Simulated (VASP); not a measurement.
# GaAs (F-43m) in VASP: settings compared, part 3 of 3

VASP 6.6.1. Earlier steps stand in the parts before.

## Step 6: Single point, PBEsol

This run uses another cell than the first one, of 22.63 Å³/atom, 0.995 times its volume.

INCAR

```
SYSTEM = GaAs
ALGO = Normal
EDIFF = 1E-7
ENCUT = 520
GGA = PS
ISIF = 2
ISMEAR = -1
LASPH = .TRUE.
LCHARG = .FALSE.
LREAL = .FALSE.
LWAVE = .FALSE.
NBANDS = 16
NELM = 80
PREC = Accurate
SIGMA = 0.02
```

KPOINTS

```
k-points
0
G
  8 8 8
  0 0 0
```

POSCAR

```
GaAs
1.0
    0.0000000000      2.8287418603      2.8287418603
    2.8287418603      0.0000000000      2.8287418603
    2.8287418603      2.8287418603      0.0000000000
Ga As
1 1
Direct
    0.0000000000      0.0000000000      0.0000000000
    0.2500000000      0.2500000000      0.2500000000
```

Potentials or basis: VASP PAW PBE potentials, release 64 (Ga_d, As).

The run is started by

```bash
$ cat potpaw_PBE.64/Ga_d/POTCAR potpaw_PBE.64/As/POTCAR > POTCAR
$ mpirun -np 1 vasp_std > vasp.out
```

OUTCAR:

```text
SYSTEM = GaAs
   EDIFF = 1E-7
   ENCUT = 520
   GGA = PS
   ISIF = 2
   ISMEAR = -1
   LASPH = .TRUE.
   LREAL = .FALSE.
   NELM = 80
   PREC = Accurate

 ion  position               nearest neighbor table
   1  0.000  0.000  0.000-   2 2.45   2 2.45   2 2.45   2 2.45
   2  0.250  0.250  0.250-   1 2.45   1 2.45   1 2.45   1 2.45

  LATTYP: Found a face centered cubic cell.
 ALAT       =     5.6574837206

  Lattice vectors:

 A1 = (   0.0000000000,   2.8287418603,   2.8287418603)
 A2 = (   2.8287418603,   0.0000000000,   2.8287418603)
 A3 = (   2.8287418603,   2.8287418603,   0.0000000000)

Analysis of symmetry for initial positions (statically):
=====================================================================
 Subroutine PRICEL returns:
 Original cell was already a primitive cell.

 Routine SETGRP: Setting up the symmetry group for a
 face centered cubic supercell.

 Subroutine GETGRP returns: Found 24 space group operations
 (whereof 24 operations were pure point group operations)
 out of a pool of 48 trial point group operations.

The static configuration has the point symmetry T_d .

Analysis of symmetry for dynamics (positions and initial velocities):
[... 154 lines left out ...]
  ---------------------------------------------------
  free energy    TOTEN  =        -9.08741627 eV

  energy without entropy =       -9.08741622  energy(sigma->0) =       -9.08741624

 E-fermi :   4.0182     XC(G=0):  -9.7633

 val. band max:        3.7870396482   @ k =   0.0000   0.0000   0.0000
 cond. band min:       4.2273457984   @ k =   0.0000   0.0000   0.0000
 fundamental gap:      0.4403061502
 Fermi energy:         4.0181820045

 k-point     1 :       0.0000    0.0000    0.0000
  band No.  band energies     occupation
      1     -10.9863      2.00000
      2     -10.9863      2.00000
      3     -10.9863      2.00000
      4     -10.9067      2.00000
      5     -10.9067      2.00000
      6      -8.9510      2.00000
[... 433 lines left out ...]
      3     -10.9538      2.00000
      4     -10.9112      2.00000
      5     -10.9033      2.00000
      6      -6.8357      2.00000
[... 8 lines left out ...]
     15      15.2679      0.00000
     16      15.8233      0.00000

 [... further k-points ...]
[... 5 lines left out ...]
  --------------------------------------------------------------------------------------
  -------------------------------------------------------------------------------------
  Total        0.0550533      0.0550533      0.0550533      0.0000000      0.0000000      0.0000000
  in kB        1.9484260      1.9484260      1.9484260      0.0000000      0.0000000      0.0000000
  external PRESSURE =       1.9484260 kB  Pullay stress =       0.0000000 kB

 VOLUME and BASIS-vectors are now :
 -----------------------------------------------------------------------------
  energy-cutoff  :      520.00
  volume of cell :       45.27
      direct lattice vectors                 reciprocal lattice vectors
     0.000000000  2.828741860  2.828741860    -0.176757027  0.176757027  0.176757027
     2.828741860  0.000000000  2.828741860     0.176757027 -0.176757027  0.176757027
     2.828741860  2.828741860  0.000000000     0.176757027  0.176757027 -0.176757027

 POSITION                                       TOTAL-FORCE (eV/Angst)
 -----------------------------------------------------------------------------------
      0.00000      0.00000      0.00000        -0.000000     -0.000000      0.000000
      1.41437      1.41437      1.41437         0.000000      0.000000     -0.000000
 -----------------------------------------------------------------------------------
    total drift:                                0.000000      0.000000      0.000000

  FREE ENERGIE OF THE ION-ELECTRON SYSTEM (eV)
  ---------------------------------------------------
  free  energy   TOTEN  =        -9.0874162695 eV

  energy  without entropy=       -9.0874162156  energy(sigma->0) =       -9.08741624
```

OSZICAR:

```text
N       E                     dE             d eps       ncg     rms          rms(c)
DAV:   1     0.845437369041E+02    0.84544E+02   -0.89185E+03   928   0.153E+03
DAV:   2    -0.252936769228E+01   -0.87073E+02   -0.83443E+02  1048   0.311E+02
DAV:   3    -0.918565548509E+01   -0.66563E+01   -0.66335E+01  1120   0.669E+01
DAV:   4    -0.928586379935E+01   -0.10021E+00   -0.10020E+00  1176   0.918E+00
DAV:   5    -0.928724168952E+01   -0.13779E-02   -0.13779E-02  1120   0.979E-01    0.293E+00
DAV:   6    -0.912073650259E+01    0.16651E+00   -0.22469E-01  1416   0.919E+00    0.173E+00
DAV:   7    -0.908900103310E+01    0.31735E-01   -0.59503E-02  1352   0.204E+00    0.534E-01
DAV:   8    -0.908719823370E+01    0.18028E-02   -0.93470E-03  1192   0.110E+00    0.106E-01
DAV:   9    -0.908736325456E+01   -0.16502E-03   -0.69305E-04  1192   0.325E-01    0.424E-02
DAV:  10    -0.908739533036E+01   -0.32076E-04   -0.49317E-05  1368   0.724E-02    0.227E-02
DAV:  11    -0.908741625637E+01   -0.20926E-04   -0.23939E-05   992   0.490E-02    0.266E-03
DAV:  12    -0.908741626949E+01   -0.13121E-07   -0.90861E-07  1272   0.139E-02
   1 F= -.90874163E+01 E0= -.90874162E+01  d E =-.538612E-07
```

It took 43 s on 1 thread of AMD EPYC 7R13, shared host; peak memory 0.15 GiB.

What came out:

| Item | Value |
| --- | --- |
| Free energy | -9.0874 eV |
| Pressure | 0.2 GPa |
| Band gap on the k mesh | 0.44 eV, direct |

Caveat: the PAW data sets were made with another functional, which shifts forces and pressure a little.

## Step 7: Summary

| level | potentials or basis | cell | k mesh | smearing | gap on the mesh (eV) | pressure (GPa) |
| --- | --- | --- | --- | --- | --- | --- |
| PBE | VASP PAW PBE potentials, release 64 (Ga_d, As) | a = 4.007 Å, angles 60.0°, 2 atoms | 4 × 4 × 4 | gaussian 0.01 eV | 0.46 | 3.2 |
| LDA | VASP PAW LDA potentials, release 64 (Ga_d, As) | a = 3.962 Å, angles 60.0°, 2 atoms | 8 × 8 × 8 | fermi-dirac 0.02 eV | 0.54 | 0.3 |
| PBE | VASP PAW PBE potentials, release 64 (Ga_d, As) | a = 4.007 Å, angles 60.0°, 2 atoms | 8 × 8 × 8 | fermi-dirac 0.02 eV | 0.47 | 2.9 |
| LDA | VASP PAW LDA potentials, release 64 (Ga_d, As) | a = 4.007 Å, angles 60.0°, 2 atoms | 8 × 8 × 8 | gaussian 0.01 eV | 0.28 | -2.1 |
| PBEsol | VASP PAW PBE potentials, release 64 (Ga_d, As) | a = 4.000 Å, angles 60.0°, 2 atoms | 8 × 8 × 8 | fermi-dirac 0.02 eV | 0.44 | 0.2 |

Alike in all rows: task single point; no spin polarisation; cutoff (eV) 520.

Caveats: some runs use coarse meshes; the PAW data sets were made with another functional, which shifts forces and pressure a little (some runs).

Total energies depend on the potentials used, so only differences within one code and one set of settings carry meaning.

## Step 8: How close it comes

Step 3. A measured gap of GaAs is 1.418 eV (direct; 300 K; “Evidence of valence band perturbations in GaAsN/GaAs(001): A combined variable-angle spectroscopic ellipsometry and modulated photoreflectance investigation”, 2008, arxiv:0805.2212); the calculated 0.54 eV misses it by -0.88 eV. 3 values of this kind are on record (1.412 to 1.51 eV); this one was drawn at random among those near their median, those with a stated uncertainty first. Spin-orbit coupling on As, Ga is left out. The value is that of LDA on a finite k mesh, which can miss the band edges, without temperature or zero-point motion. Semilocal functionals fall short of measured gaps as a rule.

Step 4. Against the measured gap of GaAs, 1.412 eV (direct; 300 K; “Evidence of valence band perturbations in GaAsN/GaAs(001): A combined variable-angle spectroscopic ellipsometry and modulated photoreflectance investigation”, 2008, arxiv:0805.2212), the calculated 0.47 eV is off by -0.94 eV. 3 values of this kind are on record (1.412 to 1.51 eV); this one was drawn at random among those near their median, those with a stated uncertainty first. Spin-orbit coupling on As, Ga is left out. The value is that of PBE, without temperature or zero-point motion. Semilocal functionals fall short of measured gaps as a rule.

Step 5. A measured gap of GaAs is 1.418 eV (direct; 300 K; “Evidence of valence band perturbations in GaAsN/GaAs(001): A combined variable-angle spectroscopic ellipsometry and modulated photoreflectance investigation”, 2008, arxiv:0805.2212); the calculated 0.28 eV misses it by -1.14 eV. So large a miss can be the level of theory's own, or it may mean another phase, state or a wrong row. 3 values of this kind are on record (1.412 to 1.51 eV); this one was drawn at random among those near their median, those with a stated uncertainty first. Spin-orbit coupling on As, Ga is left out. The value is that of LDA, without temperature or zero-point motion. Semilocal functionals fall short of measured gaps as a rule.

Step 6. A measured gap of GaAs is 1.418 eV (direct; 300 K; “Evidence of valence band perturbations in GaAsN/GaAs(001): A combined variable-angle spectroscopic ellipsometry and modulated photoreflectance investigation”, 2008, arxiv:0805.2212); the calculated 0.44 eV misses it by -0.98 eV. 3 values of this kind are on record (1.412 to 1.51 eV); this one was drawn at random among those near their median, those with a stated uncertainty first. Spin-orbit coupling on As, Ga is left out. The value is that of PBEsol on a finite k mesh, which can miss the band edges, without temperature or zero-point motion. Semilocal functionals fall short of measured gaps as a rule.
